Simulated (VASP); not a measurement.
TiNbB4:

```
Ti Nb B
1.0
     3.07106    0.00000    0.00000
    -1.53553    2.65962    0.00000
     0.00000    0.00000    6.56529
Ti Nb B
1 1 4
Direct
  0.00000 0.00000 0.50000
  0.00000 0.00000 0.00000
  0.33333 0.66667 0.74077
  0.33333 0.66667 0.25923
  0.66667 0.33333 0.74077
  0.66667 0.33333 0.25923
```

```yaml
Program: VASP 6.6.1
Task: relaxation of volume and atoms at fixed shape
Functional: PBEsol
Potentials_or_basis: VASP PAW PBE potentials, release 64 (Ti_sv, Nb_sv, B)
Cutoff: 500 eV
k_mesh: 17 × 17 × 7
Occupations: gaussian, width 0.1 eV
Spin: no spin polarisation
```

At the start: pressure -6.3 GPa; volume 8.94 Å³/atom.

Question: How do energy, volume and symmetry change on relaxing?

Answer: Over 6 steps the energy falls by 4.3 meV/atom and the volume is 8.73 Å³/atom (-2.3 %); space group P6/mmm (No. 191, to 0.1 Å) before and after.

The path:
```
step  energy change (eV)  largest force (eV/Å)  pressure (GPa)  volume (Å³)
   1              0.0000                0.1052           -6.29        53.62
   2              0.0130                0.0177            8.59        50.95
   3             -0.0250                0.0539            0.03        52.41
   4             -0.0250                0.0527            0.16        52.38
   5             -0.0254                0.0252            0.14        52.39
   6             -0.0255                0.0008            0.13        52.40
```

Final structure:
```
Ti Nb B
1.0
     3.04757    0.00000    0.00000
    -1.52378    2.63928    0.00000
     0.00000    0.00000    6.51507
Ti Nb B
1 1 4
Direct
  0.00000 0.00000 0.50000
  0.00000 0.00000 0.00000
  0.33333 0.66667 0.74182
  0.33333 0.66667 0.25818
  0.66667 0.33333 0.74182
  0.66667 0.33333 0.25818
```

Caveat: the PAW data sets were made with another functional, which shifts forces and pressure a little; an odd number of electrons without spin polarisation forces a metal; a magnetic or distorted state may lie lower.

Timing: the PBEsol cell relaxation behind this (6 atoms in its input) needed 16 min (wall time) on one MPI rank of virtual AMD Turin. Launch command: `mpirun -np 1 vasp_std > vasp.out`. The host was shared, so the time is rough.
